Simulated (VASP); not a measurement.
# Sr3Mg (Pm-3m) in VASP: notebook

Runs on Sr3Mg. Level: PBEsol. Tasks: single point.

Everything below comes from runs of VASP 6.6.1. Logs are shortened: lines on timing, memory, paths and dates and some standing lists are left out, and cuts for length are marked.

## 1. The cell of the first run

The structure is cubic, space group Pm-3m (No. 221). Conventional cell: a = 5.535 Å, b = 5.535 Å, c = 5.535 Å, α = 90.00°, β = 90.00°, γ = 90.00°. Sr (site symmetry 4/mmm) has 8 Sr at 3.91 Å and 4 Mg at 3.91 Å within 5.1 Å. Mg (site symmetry m-3m) has 12 Sr at 3.91 Å within 5.1 Å.

## 2. Single point, PBEsol

File INCAR:

```
  PREC = Accurate
  ENCUT = 520
  EDIFF = 1E-7
  ISMEAR = -1
  SIGMA = 0.1
  LREAL = False
  LASPH = True
  NELM = 100
  ALGO = Normal
  ISIF = 2
  LWAVE = False
  LCHARG = False
  GGA = PS
  NBANDS = 24
```

File KPOINTS:

```
regular mesh
0
Gamma
  4 4 4
```

File POSCAR:

```
Sr3Mg
1.0
    5.5348770232      0.0000000000      0.0000000000
    0.0000000000      5.5348770232      0.0000000000
    0.0000000000      0.0000000000      5.5348770232
Sr Mg
3 1
Direct
    0.5000000000      0.5000000000      0.0000000000
    0.5000000000      0.0000000000      0.5000000000
    0.0000000000      0.5000000000      0.5000000000
    0.0000000000      0.0000000000      0.0000000000
```

Potentials or basis: VASP PAW PBE potentials, release 64 (Sr_sv, Mg).

Run with:

```sh
cat potpaw_PBE.64/Sr_sv/POTCAR potpaw_PBE.64/Mg/POTCAR > POTCAR
mpirun -np 1 vasp_std > vasp.out
```

OUTCAR:

```text
PREC = Accurate
   ENCUT = 520
   EDIFF = 1E-7
   ISMEAR = -1
   LREAL = False
   LASPH = True
   NELM = 100
   ISIF = 2
   GGA = PS

 ion  position               nearest neighbor table
   1  0.500  0.500  0.000-   2 3.91   3 3.91   4 3.91   2 3.91   3 3.91   2 3.91   4 3.91   2 3.91
                             3 3.91   4 3.91   3 3.91   4 3.91
   2  0.500  0.000  0.500-   1 3.91   3 3.91   4 3.91   1 3.91   4 3.91   1 3.91   3 3.91   1 3.91
                             3 3.91   4 3.91   4 3.91   3 3.91
   3  0.000  0.500  0.500-   1 3.91   2 3.91   4 3.91   1 3.91   4 3.91   2 3.91   4 3.91   4 3.91
                             1 3.91   2 3.91   1 3.91   2 3.91
   4  0.000  0.000  0.000-   1 3.91   2 3.91   3 3.91   2 3.91   3 3.91   1 3.91   3 3.91   3 3.91
                             1 3.91   2 3.91   2 3.91   1 3.91

  LATTYP: Found a simple cubic cell.
 ALAT       =     5.5348770232

  Lattice vectors:

 A1 = (   5.5348770232,   0.0000000000,   0.0000000000)
 A2 = (   0.0000000000,   5.5348770232,   0.0000000000)
 A3 = (   0.0000000000,   0.0000000000,   5.5348770232)

Analysis of symmetry for initial positions (statically):
=====================================================================
 Subroutine PRICEL returns:
 Original cell was already a primitive cell.

 Routine SETGRP: Setting up the symmetry group for a
 simple cubic supercell.

 Subroutine GETGRP returns: Found 48 space group operations
 (whereof 48 operations were pure point group operations)
 out of a pool of 48 trial point group operations.

The static configuration has the point symmetry O_h .

Analysis of symmetry for dynamics (positions and initial velocities):
=====================================================================
 Subroutine PRICEL returns:
 Original cell was already a primitive cell.

 Routine SETGRP: Setting up the symmetry group for a
 simple cubic supercell.

 Subroutine GETGRP returns: Found 48 space group operations
 (whereof 48 operations were pure point group operations)
 out of a pool of 48 trial point group operations.

The dynamic configuration has the point symmetry O_h .

 Subroutine INISYM returns: Found 48 space group operations
 (whereof 48 operations are pure point group operations),
 and found     1 'primitive' translations

----------------------------------------------------------------------------------------

                                     Primitive cell

  volume of cell :     169.5602

  direct lattice vectors                    reciprocal lattice vectors
     5.534877023  0.000000000  0.000000000     0.180672488  0.000000000  0.000000000
     0.000000000  5.534877023  0.000000000     0.000000000  0.180672488  0.000000000
     0.000000000  0.000000000  5.534877023     0.000000000  0.000000000  0.180672488

  length of vectors
     5.534877023  5.534877023  5.534877023     0.180672488  0.180672488  0.180672488

  position of ions in fractional coordinates (direct lattice)
     0.500000000  0.500000000  0.000000000
     0.500000000  0.000000000  0.500000000
     0.000000000  0.500000000  0.500000000
     0.000000000  0.000000000  0.000000000

  ion indices of the primitive-cell ions
   primitive index   ion index
                 1           1
                 2           2
                 3           3
                 4           4

----------------------------------------------------------------------------------------

 KPOINTS: regular mesh

Automatic generation of k-mesh.
 Grid dimensions read from file:
 generate k-points for:    4    4    4

 Generating k-lattice:

  Cartesian coordinates                     Fractional coordinates (reciprocal lattice)
     0.045168122  0.000000000  0.000000000     0.250000000  0.000000000  0.000000000
     0.000000000  0.045168122  0.000000000     0.000000000  0.250000000  0.000000000
     0.000000000  0.000000000  0.045168122     0.000000000  0.000000000  0.250000000

  Length of vectors
     0.045168122  0.045168122  0.045168122

  Shift w.r.t. Gamma in fractional coordinates (k-lattice)
     0.000000000  0.000000000  0.000000000

 Subroutine IBZKPT returns following result:
 ===========================================

 Found     10 irreducible k-points:

 Following reciprocal coordinates:
            Coordinates               Weight
  0.000000  0.000000  0.000000      1.000000
  0.250000  0.000000  0.000000      6.000000
  0.500000  0.000000  0.000000      3.000000
  0.250000  0.250000  0.000000     12.000000
  0.500000  0.250000  0.000000     12.000000
  0.500000  0.500000  0.000000      3.000000
  0.250000  0.250000  0.250000      8.000000
  0.500000  0.250000  0.250000     12.000000
  0.500000  0.500000  0.250000      6.000000
  0.500000  0.500000  0.500000      1.000000
   k-points           NKPTS =     10   k-points in BZ     NKDIM =     10   number of bands    NBANDS=     24
   number of dos      NEDOS =    301   number of ions     NIONS =      4
   total plane-waves  NPLWV =  74088
   dimension x,y,z NGX =    42 NGY =   42 NGZ =   42
   dimension x,y,z NGXF=    84 NGYF=   84 NGZF=   84
   ions per type =               3   1
   NGX,Y,Z   is equivalent  to a cutoff of  12.62, 12.62, 12.62 a.u.
   NGXF,Y,Z  is equivalent  to a cutoff of  25.23, 25.23, 25.23 a.u.
 SYSTEM =  unknown system
   PREC   = accura    normal or accurate (medium, high low for compatibility)
   ISTART =      0    job   : 0-new  1-cont  2-samecut
   ICHARG =      2    charge: 1-file 2-atom 10-const
   ISPIN  =      1    spin polarized calculation?
   LNONCOLLINEAR =      F non collinear calculations
   LSORBIT =      F    spin-orbit coupling
   LASPH  =      T    aspherical Exc in radial PAW
   ENCUT  =  520.0 eV  38.22 Ry    6.18 a.u.  10.29 10.29 10.29*2*pi/ulx,y,z
   NELM   =    100;   NELMIN=  2; NELMDL= -5     # of ELM steps
   EDIFF  = 0.1E-06   stopping-criterion for ELM
   LREAL  =      F    real-space projection
   EDIFFG = 0.1E-05   stopping-criterion for IOM
   NSW    =      0    number of steps for IOM
   IBRION =     -1    ionic relax: 0-MD 1-quasi-New 2-CG
   NFREE  =      0    steps in history (QN), initial steepest desc. (CG)
   ISIF   =      2    stress and relaxation
   ISYM   =      2    0-nonsym 1-usesym 2-fastsym
   POTIM  = 0.5000    time-step for ionic-motion
   TEBEG  =    0.0;   TEEND  =   0.0 temperature during run
   PSTRESS=    0.0 pullay stress
   NELECT =      32.0000    total number of electrons
   NUPDOWN=      -1.0000    fix difference up-down
   EMIN   =  10.00;   EMAX   =-10.00  energy-range for DOS
   EFERMI =   0.00;   METHOD = LEGACY
   ISMEAR =    -1;   SIGMA  =   0.10  broadening in eV -4-tet -1-fermi 0-gaus
   EFERMI_NEDOS =   21; number of points for ismear=-14 and -15
   IALGO  =     38    algorithm
   IMIX   =      4    mixing-type and parameters
     AMIX     =   0.40;   BMIX     =  1.00
     AMIX_MAG =   1.60;   BMIX_MAG =  1.00
  volume/ion in A,a.u.               =      42.39       286.06
  Fermi-wavevector in a.u.,A,eV,Ry     =   0.939039  1.774526 11.997533  0.881794
  Thomas-Fermi vector in A             =   2.066311
   LORBIT       =      0    0 simple, 1 ext, 2 COOP (PROOUT), +10 PAW based schemes
   GGA     = PS    functional components
   LHFCALC =     F    Hartree Fock is set to
   AEXX    =    0.0000 exact exchange contribution
   IVDW    =     0    specifies the selected vdW correction
   LEPSILON=     F    determine dielectric tensor
   LRPA    =     F    only Hartree local field effects (RPA)
 non-spin polarized calculation
  energy-cutoff  :      520.00
  volume of cell :      169.56
 maximum number of plane-waves:      4632
 NGX is ok and might be reduce to    42
   NGX = 21   NGY = 21   NGZ = 21

 number of electron      32.0000001 magnetization

 Free energy of the ion-electron system (eV)
  ---------------------------------------------------
  ext. energy  EPLUGINS =         0.00000000
  ---------------------------------------------------
  free energy    TOTEN  =        -7.21315109 eV

  energy without entropy =       -7.03860472  energy(sigma->0) =       -7.12587790

 E-fermi :   1.8846     XC(G=0):  -7.9244

 val. band max:        1.8528539464   @ k =   0.5000   0.2500   0.2500
 cond. band min:       1.8965430058   @ k =   0.5000   0.2500   0.2500
 fundamental gap:      0.0436890593
 Fermi energy:         1.8846099415

 k-point     1 :       0.0000    0.0000    0.0000
  band No.  band energies     occupation
      1     -34.3327      2.00000
      2     -34.2874      2.00000
      3     -34.2874      2.00000
      4     -16.5037      2.00000
      5     -16.5037      2.00000
      6     -16.5037      2.00000
[... 16 lines left out ...]
     23       5.3794      0.00000
     24       5.3794      0.00000

 k-point     2 :       0.2500    0.0000    0.0000
  band No.  band energies     occupation
      1     -34.3270      2.00000
      2     -34.2932      2.00000
      3     -34.2874      2.00000
      4     -16.4789      2.00000
      5     -16.4789      2.00000
      6     -16.4634      2.00000
[... 16 lines left out ...]
     23       4.8820      0.00000
     24       5.0784      0.00000

 k-point     3 :       0.5000    0.0000    0.0000
  band No.  band energies     occupation
      1     -34.3176      2.00000
      2     -34.3025      2.00000
      3     -34.2873      2.00000
      4     -16.4454      2.00000
      5     -16.4454      2.00000
      6     -16.3674      2.00000
[... 16 lines left out ...]
     23       4.3202      0.00000
     24       4.3544      0.00000
[... 136 lines left out ...]
 k-point     9 :       0.5000    0.5000    0.2500
  band No.  band energies     occupation
      1     -34.3023      2.00000
      2     -34.3023      2.00000
      3     -34.3023      2.00000
      4     -16.5678      2.00000
      5     -16.4717      2.00000
      6     -16.4308      2.00000
[... 16 lines left out ...]
     23       4.6681      0.00000
     24       4.6706      0.00000

 k-point    10 :       0.5000    0.5000    0.5000
  band No.  band energies     occupation
      1     -34.3023      2.00000
      2     -34.3023      2.00000
      3     -34.3023      2.00000
      4     -16.6186      2.00000
      5     -16.4710      2.00000
      6     -16.4710      2.00000
[... 16 lines left out ...]
     23       4.3716      0.00000
     24       5.0162      0.00000

------------------------ aborting loop because EDIFF is reached ----------------------------------------

  FORCE on cell =-STRESS in cart. coord.  units (eV):
  Direction    XX          YY          ZZ          XY          YZ          ZX
  --------------------------------------------------------------------------------------
  -------------------------------------------------------------------------------------
  Total        0.2919630      0.2919630      0.2919630     -0.0000000     -0.0000000     -0.0000000
  in kB        2.7587634      2.7587634      2.7587634     -0.0000000     -0.0000000     -0.0000000
  external PRESSURE =       2.7587634 kB  Pullay stress =       0.0000000 kB

 VOLUME and BASIS-vectors are now :
 -----------------------------------------------------------------------------
  energy-cutoff  :      520.00
  volume of cell :      169.56
      direct lattice vectors                 reciprocal lattice vectors
     5.534877023  0.000000000  0.000000000     0.180672488  0.000000000  0.000000000
     0.000000000  5.534877023  0.000000000     0.000000000  0.180672488  0.000000000
     0.000000000  0.000000000  5.534877023     0.000000000  0.000000000  0.180672488

 POSITION                                       TOTAL-FORCE (eV/Angst)
 -----------------------------------------------------------------------------------
      2.76744      2.76744      0.00000         0.000000      0.000000      0.000000
      2.76744      0.00000      2.76744         0.000000      0.000000      0.000000
      0.00000      2.76744      2.76744         0.000000      0.000000      0.000000
      0.00000      0.00000      0.00000         0.000000      0.000000      0.000000
 -----------------------------------------------------------------------------------
    total drift:                                0.000000     -0.000000     -0.000000

  FREE ENERGIE OF THE ION-ELECTRON SYSTEM (eV)
  ---------------------------------------------------
  free  energy   TOTEN  =        -7.2131510903 eV

  energy  without entropy=       -7.0386047150  energy(sigma->0) =       -7.12587790
```

It took 92 s on 1 thread of AMD EPYC 7R13, shared host; peak memory 0.23 GiB.

Results:

```
Free energy            : -7.2132 eV
Pressure               : 0.3 GPa
Band gap on the k mesh : zero (bands 16 and 17 overlap by 0.41 eV)
```

Levels at points of the mesh, in eV from the Fermi level:
| k point | band 13 | band 14 | band 15 | band 16 | band 17 | band 18 | band 19 | band 20 |
| --- | --- | --- | --- | --- | --- | --- | --- | --- |
| (0.00, 0.00, 0.00) | -4.30 | -1.35 | -0.11 | -0.11 | 0.67 | 0.67 | 0.67 | 1.04 |
| (0.50, 0.00, 0.00) | -3.11 | -2.60 | -0.27 | 0.27 | 0.27 | 0.94 | 1.13 | 1.51 |
| (0.50, 0.50, 0.00) | -2.41 | -1.53 | -1.53 | -0.90 | 0.23 | 1.07 | 1.30 | 1.30 |
| (0.50, 0.50, 0.50) | -2.48 | -0.77 | -0.77 | -0.77 | -0.11 | -0.11 | -0.11 | 0.63 |

Caveat: the PAW data sets were made with another functional, which shifts forces and pressure a little.

## 3. Single point, PBEsol

This run uses another cell than the first one, of 43.29 Å³/atom.

File INCAR:

```
PREC = Accurate
ENCUT = 520
EDIFF = 1E-6
ISMEAR = -1
SIGMA = 0.1
LREAL = False
LASPH = True
NELM = 80
ALGO = Normal
ISIF = 2
LWAVE = False
LCHARG = False
GGA = PS
NBANDS = 24
```

File KPOINTS:

```
Automatic mesh
0
Gamma
  4 4 4
```

File POSCAR:

```
Sr3Mg
1.0
    5.5738563146      0.0000000000      0.0000000000
    0.0000000000      5.5738563146      0.0000000000
    0.0000000000      0.0000000000      5.5738563146
Sr Mg
3 1
Direct
    0.5000000000      0.5000000000      0.0000000000
    0.5000000000      0.0000000000      0.5000000000
    0.0000000000      0.5000000000      0.5000000000
    0.0000000000      0.0000000000      0.0000000000
```

Potentials or basis: VASP PAW PBE potentials, release 64 (Sr_sv, Mg).

Run with:

```sh
cat potpaw_PBE.64/Sr_sv/POTCAR potpaw_PBE.64/Mg/POTCAR > POTCAR
mpirun -np 1 vasp_std > vasp.out
```

Run time: 83 s. Hardware: 1 thread of AMD EPYC 7R13, shared host; peak memory 0.23 GiB.

It converged, with:

```
Free energy            : -7.2157 eV
Pressure               : -0.1 GPa
Band gap on the k mesh : zero (bands 16 and 17 overlap by 0.43 eV)
```

Levels at points of the mesh, in eV from the Fermi level:
```tsv
k point	band 13	band 14	band 15	band 16	band 17	band 18	band 19	band 20
(0.00, 0.00, 0.00)	-4.26	-1.32	-0.09	-0.09	0.69	0.69	0.69	1.00
(0.50, 0.00, 0.00)	-3.09	-2.59	-0.25	0.27	0.27	0.94	1.13	1.48
(0.50, 0.50, 0.00)	-2.40	-1.53	-1.53	-0.93	0.24	1.05	1.29	1.29
(0.50, 0.50, 0.50)	-2.45	-0.76	-0.76	-0.76	-0.13	-0.13	-0.13	0.57
```

Caveat: the PAW data sets were made with another functional, which shifts forces and pressure a little.

(Continued in part 2 of 2.)

The gap in the log of VASP goes by the Fermi energy; the results here count the filled bands.